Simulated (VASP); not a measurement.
## VASP 6.6.1 run: Cu2Se

INCAR

```
LWAVE = .FALSE.
GGA = PE
NBANDS = 21
LDAUJ = 0 0
LDAUTYPE = 2
LMAXMIX = 4
IBRION = -1
PREC = Accurate
ISIF = 2
NSW = 0
LDAUU = 5.0 0
ENCUT = 520
LREAL = .FALSE.
EDIFF = 1E-7
LDAUL = 2 -1
SIGMA = 0.02
LCHARG = .FALSE.
ISMEAR = -1
LASPH = .TRUE.
NELM = 56
LDAU = .TRUE.
```

KPOINTS

```
KPOINTS created by Atomic Simulation Environment
0
Gamma
8 8 8
0 0 0
```

POSCAR

```
Cu Se
 1.0000000000000000
     0.0000000000000000    3.0056814075000000    3.0056814075000000
     3.0056814075000000    0.0000000000000000    3.0056814075000000
     3.0056814075000000    3.0056814075000000    0.0000000000000000
 Cu  Se
   2   1
Cartesian
  1.5028407037500000  1.5028407037500000  1.5028407037500000
  3.0056814075000000  3.0056814075000000  3.0056814075000000
  0.0000000000000000  0.0000000000000000  0.0000000000000000
```

The recommended PBE PAW datasets give the neutral cell 28 valence electrons.

Command

```
mpirun -np 1 vasp_std
```

Problem. Predict the outcome of this run.

Solution. It converged. Results: gap between bands v and c on the k mesh -0.07 eV (bands overlap: a metal); least direct gap on the k mesh 0.00 eV; pressure -6.9 GPa. Band v is the last that the valence electrons fill when counted band by band, and c is the next.

OSZICAR

```
N       E                     dE             d eps       ncg     rms          rms(c)
DAV:   1     0.187714323563E+03    0.18771E+03   -0.13097E+04  1218   0.186E+03
DAV:   2     0.652871537001E+01   -0.18119E+03   -0.17379E+03  1228   0.317E+02
DAV:   3    -0.762821640739E+01   -0.14157E+02   -0.13562E+02  1472   0.108E+02
DAV:   4    -0.804560048246E+01   -0.41738E+00   -0.41659E+00  1413   0.180E+01
DAV:   5    -0.805503829324E+01   -0.94378E-02   -0.94373E-02  1484   0.249E+00    0.439E+00
DAV:   6    -0.789876693436E+01    0.15627E+00   -0.19633E+00  1483   0.509E+01    0.244E+00
DAV:   7    -0.782890526918E+01    0.69862E-01   -0.47824E-01  1613   0.278E+01    0.129E+00
DAV:   8    -0.782814779804E+01    0.75747E-03   -0.75538E-02  1618   0.948E+00    0.596E-01
DAV:   9    -0.782682968828E+01    0.13181E-02   -0.10053E-02  1883   0.474E+00    0.154E-01
DAV:  10    -0.782680361935E+01    0.26069E-04   -0.35034E-03  1785   0.150E+00    0.567E-02
DAV:  11    -0.782692732047E+01   -0.12370E-03   -0.75175E-04  1811   0.831E-01    0.324E-02
DAV:  12    -0.782690595183E+01    0.21369E-04   -0.16360E-04  1757   0.532E-01    0.822E-03
DAV:  13    -0.782690930835E+01   -0.33565E-05   -0.23413E-05  1660   0.579E-02    0.369E-03
DAV:  14    -0.782690950145E+01   -0.19310E-06   -0.46655E-07  1491   0.796E-03    0.253E-03
DAV:  15    -0.782690949804E+01    0.34092E-08   -0.41999E-07  1520   0.169E-02
   1 F= -.78269095E+01 E0= -.78267618E+01  d E =-.295486E-03
```

Standard output (part)

```
POSCAR found type information on POSCAR CuSe
 POSCAR found :  2 types and       3 ions
 LDA part: xc-table for (Slater+PW92), standard interpolation
 POSCAR, INCAR and KPOINTS ok, starting setup
 WAVECAR not read
 entering main loop
```

On sound settings PBE gives a gap of -0.12 eV on its mesh and a pressure of -7.1 GPa for the intended cell.

Run time: the VASP run behind this (3 atoms in its input) took 37 s on one MPI rank of Intel Xeon Platinum 8488C. The host was shared, so the time is rough.
